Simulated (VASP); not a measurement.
# CdPd (P4/mmm) in VASP: notebook

The runs below take CdPd through single point, relaxation of cell and atoms, with PBEsol.

Program: VASP 6.6.1. These are calculated values, not measurements. Logs are shortened: lines on timing, memory, paths and dates and some standing lists are left out, and cuts for length are marked.

## Step 1: The cell of the first run

Symmetry: P4/mmm, No. 123, tetragonal system. The conventional cell has a = 2.975 Å, b = 2.975 Å, c = 3.722 Å, α = 90.00°, β = 90.00°, γ = 90.00°. Cd (site symmetry 4/mmm) has 8 Pd at 2.81 Å and 4 Cd at 2.98 Å within 3.7 Å. Within 3.7 Å of Pd (site symmetry 4/mmm) lie 8 Cd at 2.81 Å and 4 Pd at 2.98 Å.

## Step 2: Single point, PBEsol

Contents of INCAR:

```
PREC = Accurate
ENCUT = 520
EDIFF = 1E-7
ISMEAR = 1
SIGMA = 0.15
LREAL = False
LASPH = True
NELM = 60
ALGO = Normal
ISIF = 2
LWAVE = False
LCHARG = False
GGA = PS
NBANDS = 18
```

Contents of KPOINTS:

```
Automatic mesh
0
Gamma
  7 7 6
```

Contents of POSCAR:

```
CdPd
1.0
    2.9750200069      0.0000000000      0.0000000000
    0.0000000000      2.9750200069      0.0000000000
    0.0000000000      0.0000000000      3.7216371730
Cd Pd
1 1
Direct
    0.0000000000      0.0000000000      0.0000000000
    0.5000000000      0.5000000000      0.5000000000
```

Potentials or basis: VASP PAW PBE potentials, release 64 (Cd, Pd).

The run is started by

```console
$ cat potpaw_PBE.64/Cd/POTCAR potpaw_PBE.64/Pd/POTCAR > POTCAR
$ mpirun -np 1 vasp_std > vasp.out
```

OUTCAR:

```text
PREC = Accurate
   ENCUT = 520
   EDIFF = 1E-7
   ISMEAR = 1
   LREAL = False
   LASPH = True
   NELM = 60
   ISIF = 2
   GGA = PS

 ion  position               nearest neighbor table
   1  0.000  0.000  0.000-   2 2.81   2 2.81   2 2.81   2 2.81   2 2.81   2 2.81   2 2.81   2 2.81

   2  0.500  0.500  0.500-   1 2.81   1 2.81   1 2.81   1 2.81   1 2.81   1 2.81   1 2.81   1 2.81

  LATTYP: Found a simple tetragonal cell.
 ALAT       =     2.9750200069
 C/A-ratio  =     1.2509620656

  Lattice vectors:

 A1 = (   2.9750200069,   0.0000000000,   0.0000000000)
 A2 = (   0.0000000000,   2.9750200069,   0.0000000000)
 A3 = (   0.0000000000,   0.0000000000,   3.7216371730)

Analysis of symmetry for initial positions (statically):
=====================================================================
 Subroutine PRICEL returns:
 Original cell was already a primitive cell.

 Routine SETGRP: Setting up the symmetry group for a
 simple tetragonal supercell.

 Subroutine GETGRP returns: Found 16 space group operations
 (whereof 16 operations were pure point group operations)
 out of a pool of 16 trial point group operations.

The static configuration has the point symmetry D_4h.

Analysis of symmetry for dynamics (positions and initial velocities):
=====================================================================
 Subroutine PRICEL returns:
 Original cell was already a primitive cell.

 Routine SETGRP: Setting up the symmetry group for a
 simple tetragonal supercell.

 Subroutine GETGRP returns: Found 16 space group operations
 (whereof 16 operations were pure point group operations)
 out of a pool of 16 trial point group operations.

The dynamic configuration has the point symmetry D_4h.

 Subroutine INISYM returns: Found 16 space group operations
 (whereof 16 operations are pure point group operations),
 and found     1 'primitive' translations

----------------------------------------------------------------------------------------

                                     Primitive cell

  volume of cell :      32.9393

  direct lattice vectors                    reciprocal lattice vectors
     2.975020007  0.000000000  0.000000000     0.336132193  0.000000000  0.000000000
     0.000000000  2.975020007  0.000000000     0.000000000  0.336132193  0.000000000
     0.000000000  0.000000000  3.721637173     0.000000000  0.000000000  0.268698950

  length of vectors
     2.975020007  2.975020007  3.721637173     0.336132193  0.336132193  0.268698950

  position of ions in fractional coordinates (direct lattice)
     0.000000000  0.000000000  0.000000000
     0.500000000  0.500000000  0.500000000

  ion indices of the primitive-cell ions
   primitive index   ion index
                 1           1
                 2           2

----------------------------------------------------------------------------------------

 KPOINTS: Automatic mesh

Automatic generation of k-mesh.
 Grid dimensions read from file:
 generate k-points for:    7    7    6

 Generating k-lattice:

  Cartesian coordinates                     Fractional coordinates (reciprocal lattice)
     0.048018885  0.000000000  0.000000000     0.142857143  0.000000000  0.000000000
     0.000000000  0.048018885  0.000000000     0.000000000  0.142857143  0.000000000
     0.000000000  0.000000000  0.044783158     0.000000000  0.000000000  0.166666667

  Length of vectors
     0.048018885  0.048018885  0.044783158

  Shift w.r.t. Gamma in fractional coordinates (k-lattice)
     0.000000000  0.000000000  0.000000000

 Subroutine IBZKPT returns following result:
 ===========================================

 Found     40 irreducible k-points:

 Following reciprocal coordinates:
            Coordinates               Weight
  0.000000  0.000000  0.000000      1.000000
  0.142857  0.000000  0.000000      4.000000
  0.285714  0.000000  0.000000      4.000000
  0.428571  0.000000  0.000000      4.000000
  0.142857  0.142857  0.000000      4.000000
  0.285714  0.142857  0.000000      8.000000
[... 16 lines left out ...]
  0.285714  0.000000  0.333333      8.000000
  0.428571  0.000000  0.333333      8.000000
 [... further k-points ...]
   k-points           NKPTS =     40   k-points in BZ     NKDIM =     40   number of bands    NBANDS=     18
   number of dos      NEDOS =    301   number of ions     NIONS =      2
   total plane-waves  NPLWV =  16128
   dimension x,y,z NGX =    24 NGY =   24 NGZ =   28
   dimension x,y,z NGXF=    48 NGYF=   48 NGZF=   56
   ions per type =               1   1
   NGX,Y,Z   is equivalent  to a cutoff of  13.41, 13.41, 12.51 a.u.
   NGXF,Y,Z  is equivalent  to a cutoff of  26.82, 26.82, 25.02 a.u.
 SYSTEM =  unknown system
   PREC   = accura    normal or accurate (medium, high low for compatibility)
   ISTART =      0    job   : 0-new  1-cont  2-samecut
   ICHARG =      2    charge: 1-file 2-atom 10-const
   ISPIN  =      1    spin polarized calculation?
   LNONCOLLINEAR =      F non collinear calculations
   LSORBIT =      F    spin-orbit coupling
   LASPH  =      T    aspherical Exc in radial PAW
   ENCUT  =  520.0 eV  38.22 Ry    6.18 a.u.   5.53  5.53  6.92*2*pi/ulx,y,z
   NELM   =     60;   NELMIN=  2; NELMDL= -5     # of ELM steps
   EDIFF  = 0.1E-06   stopping-criterion for ELM
   LREAL  =      F    real-space projection
   EDIFFG = 0.1E-05   stopping-criterion for IOM
   NSW    =      0    number of steps for IOM
   IBRION =     -1    ionic relax: 0-MD 1-quasi-New 2-CG
   NFREE  =      0    steps in history (QN), initial steepest desc. (CG)
   ISIF   =      2    stress and relaxation
   ISYM   =      2    0-nonsym 1-usesym 2-fastsym
   POTIM  = 0.5000    time-step for ionic-motion
   TEBEG  =    0.0;   TEEND  =   0.0 temperature during run
   PSTRESS=    0.0 pullay stress
   NELECT =      22.0000    total number of electrons
   NUPDOWN=      -1.0000    fix difference up-down
   EMIN   =  10.00;   EMAX   =-10.00  energy-range for DOS
   EFERMI =   0.00;   METHOD = LEGACY
   ISMEAR =     1;   SIGMA  =   0.15  broadening in eV -4-tet -1-fermi 0-gaus
   EFERMI_NEDOS =   21; number of points for ismear=-14 and -15
   IALGO  =     38    algorithm
   IMIX   =      4    mixing-type and parameters
     AMIX     =   0.40;   BMIX     =  1.00
     AMIX_MAG =   1.60;   BMIX_MAG =  1.00
  volume/ion in A,a.u.               =      16.47       111.14
  Fermi-wavevector in a.u.,A,eV,Ry     =   1.431016  2.704228 27.862098  2.047806
  Thomas-Fermi vector in A             =   2.550798
   LORBIT       =      0    0 simple, 1 ext, 2 COOP (PROOUT), +10 PAW based schemes
   GGA     = PS    functional components
   LHFCALC =     F    Hartree Fock is set to
   AEXX    =    0.0000 exact exchange contribution
   IVDW    =     0    specifies the selected vdW correction
   LEPSILON=     F    determine dielectric tensor
   LRPA    =     F    only Hartree local field effects (RPA)
 non-spin polarized calculation
 Methfessel and Paxton  Order N= 1 SIGMA  =   0.15
  energy-cutoff  :      520.00
  volume of cell :       32.94
 maximum number of plane-waves:       910
 NGX is ok and might be reduce to    24
   NGX = 11   NGY = 11   NGZ = 13

 number of electron      22.0000007 magnetization

 Free energy of the ion-electron system (eV)
  ---------------------------------------------------
  ext. energy  EPLUGINS =         0.00000000
  ---------------------------------------------------
  free energy    TOTEN  =        -7.98772107 eV

  energy without entropy =       -7.98765175  energy(sigma->0) =       -7.98769796

 E-fermi :   6.5271     XC(G=0): -12.6982

 val. band max:        6.3071898029   @ k =   0.1429   0.1429   0.3333
 cond. band min:       6.5575287369   @ k =   0.4286   0.1429   0.5000
 fundamental gap:      0.2503389340
 Fermi energy:         6.5271333593

 k-point     1 :       0.0000    0.0000    0.0000
  band No.  band energies     occupation
      1      -3.1403      2.00000
      2      -2.9658      2.00000
      3      -2.3735      2.00000
      4      -1.9916      2.00000
      5      -1.9916      2.00000
      6      -1.6986      2.00000
[... 10 lines left out ...]
     17      21.8614      0.00000
     18      22.5926      0.00000

 k-point     2 :       0.1429    0.0000    0.0000
  band No.  band energies     occupation
      1      -3.0394      2.00000
      2      -2.7718      2.00000
      3      -2.0860      2.00000
      4      -2.0225      2.00000
      5      -1.9583      2.00000
      6      -1.7789      2.00000
[... 10 lines left out ...]
     17      22.6213      0.00000
     18      23.7402      0.00000

 k-point     3 :       0.2857    0.0000    0.0000
  band No.  band energies     occupation
      1      -2.8821      2.00000
      2      -2.3781      2.00000
      3      -2.2912      2.00000
      4      -1.9544      2.00000
      5      -1.8818      2.00000
      6      -0.8476      2.00000
[... 10 lines left out ...]
     17      20.9526      0.00000
     18      22.0132      0.00000

 k-point     4 :       0.4286    0.0000    0.0000
  band No.  band energies     occupation
      1      -2.7654      2.00000
      2      -2.4494      2.00000
      3      -2.0942      2.00000
      4      -2.0906      2.00000
      5      -1.8188      2.00000
      6       0.8849      2.00000
[... 10 lines left out ...]
     17      20.4002      0.00000
     18      21.8019      0.00000

 k-point     5 :       0.1429    0.1429    0.0000
  band No.  band energies     occupation
      1      -2.8582      2.00000
      2      -2.6879      2.00000
      3      -2.1231      2.00000
      4      -2.0150      2.00000
      5      -2.0088      2.00000
      6      -1.5209      2.00000
[... 10 lines left out ...]
     17      23.3411      0.00000
     18      23.7352      0.00000

 k-point     6 :       0.2857    0.1429    0.0000
  band No.  band energies     occupation
      1      -2.6627      2.00000
      2      -2.3544      2.00000
      3      -2.3217      2.00000
      4      -2.1840      2.00000
      5      -2.0205      2.00000
      6      -0.3952      2.00000
[... 10 lines left out ...]
     17      21.1824      0.00000
     18      22.3362      0.00000

 k-point     7 :       0.4286    0.1429    0.0000
  band No.  band energies     occupation
      1      -2.5511      2.00000
      2      -2.4902      2.00000
      3      -2.3459      2.00000
      4      -2.0744      2.00000
      5      -2.0102      2.00000
      6       1.3334      2.00000
[... 10 lines left out ...]
     17      18.4252      0.00000
     18      19.6120      0.00000

 k-point     8 :       0.2857    0.2857    0.0000
  band No.  band energies     occupation
      1      -2.5830      2.00000
      2      -2.4223      2.00000
      3      -2.3329      2.00000
      4      -2.2769      2.00000
      5      -2.1174      2.00000
      6       0.6977      2.00000
[... 10 lines left out ...]
     17      20.2560      0.00000
     18      20.6854      0.00000
[... 229 lines left out ...]
     17      18.9431      0.00000
     18      20.0650      0.00000

 k-point    20 :       0.4286    0.4286    0.1667
  band No.  band energies     occupation
      1      -3.0402      2.00000
      2      -2.6310      2.00000
      3      -2.6153      2.00000
      4      -2.1467      2.00000
      5      -1.3616      2.00000
      6       2.1583      2.00000
[... 10 lines left out ...]
     17      16.8076      0.00000
     18      18.5529      0.00000

 k-point    21 :       0.0000    0.0000    0.3333
  band No.  band energies     occupation
      1      -3.0498      2.00000
      2      -2.7436      2.00000
      3      -1.9483      2.00000
      4      -1.9483      2.00000
      5      -1.6710      2.00000
      6      -0.9073      2.00000
[... 10 lines left out ...]
     17      22.3823      0.00000
     18      22.7450      0.00000

 k-point    22 :       0.1429    0.0000    0.3333
  band No.  band energies     occupation
      1      -2.9634      2.00000
      2      -2.5600      2.00000
      3      -2.1853      2.00000
      4      -1.9576      2.00000
      5      -1.7723      2.00000
      6      -0.5186      2.00000
[... 10 lines left out ...]
     17      21.6620      0.00000
     18      23.1019      0.00000

 k-point    23 :       0.2857    0.0000    0.3333
  band No.  band energies     occupation
      1      -2.8679      2.00000
      2      -2.5623      2.00000
      3      -2.1071      2.00000
      4      -2.0326      2.00000
      5      -1.9355      2.00000
      6       0.4150      2.00000
[... 10 lines left out ...]
     17      22.0729      0.00000
     18      22.4350      0.00000

 k-point    24 :       0.4286    0.0000    0.3333
  band No.  band energies     occupation
      1      -2.8177      2.00000
      2      -2.8018      2.00000
      3      -2.1850      2.00000
      4      -1.9654      2.00000
      5      -1.8168      2.00000
      6       1.5364      2.00000
[... 10 lines left out ...]
     17      21.4426      0.00000
     18      23.2354      0.00000

 [... further k-points ...]
[... 5 lines left out ...]
  --------------------------------------------------------------------------------------
  -------------------------------------------------------------------------------------
  Total        0.1788386      0.1788386      0.1777314      0.0000000      0.0000000      0.0000000
  in kB        8.6987761      8.6987761      8.6449215      0.0000000      0.0000000      0.0000000
  external PRESSURE =       8.6808246 kB  Pullay stress =       0.0000000 kB

 VOLUME and BASIS-vectors are now :
 -----------------------------------------------------------------------------
  energy-cutoff  :      520.00
  volume of cell :       32.94
      direct lattice vectors                 reciprocal lattice vectors
     2.975020007  0.000000000  0.000000000     0.336132193  0.000000000  0.000000000
     0.000000000  2.975020007  0.000000000     0.000000000  0.336132193  0.000000000
     0.000000000  0.000000000  3.721637173     0.000000000  0.000000000  0.268698950

 POSITION                                       TOTAL-FORCE (eV/Angst)
 -----------------------------------------------------------------------------------
      0.00000      0.00000      0.00000         0.000000      0.000000      0.000000
      1.48751      1.48751      1.86082         0.000000      0.000000      0.000000
 -----------------------------------------------------------------------------------
    total drift:                                0.000000      0.000000     -0.000000

  FREE ENERGIE OF THE ION-ELECTRON SYSTEM (eV)
  ---------------------------------------------------
  free  energy   TOTEN  =        -7.9877210664 eV

  energy  without entropy=       -7.9876517526  energy(sigma->0) =       -7.98769796
```

It took 7.8 s on 1 thread of Intel Xeon 6975P-C (Granite Rapids), shared host; peak memory 0.15 GiB.

Results:

* Free energy: -7.9877 eV
* Pressure: 0.9 GPa
* Band gap on the k mesh: zero (band 11 reaches 9.56 eV, above the bottom of band 12 at 4.81 eV)

Caveat: the PAW data sets were made with another functional, which shifts forces and pressure a little.

[end of part 1 of 2]
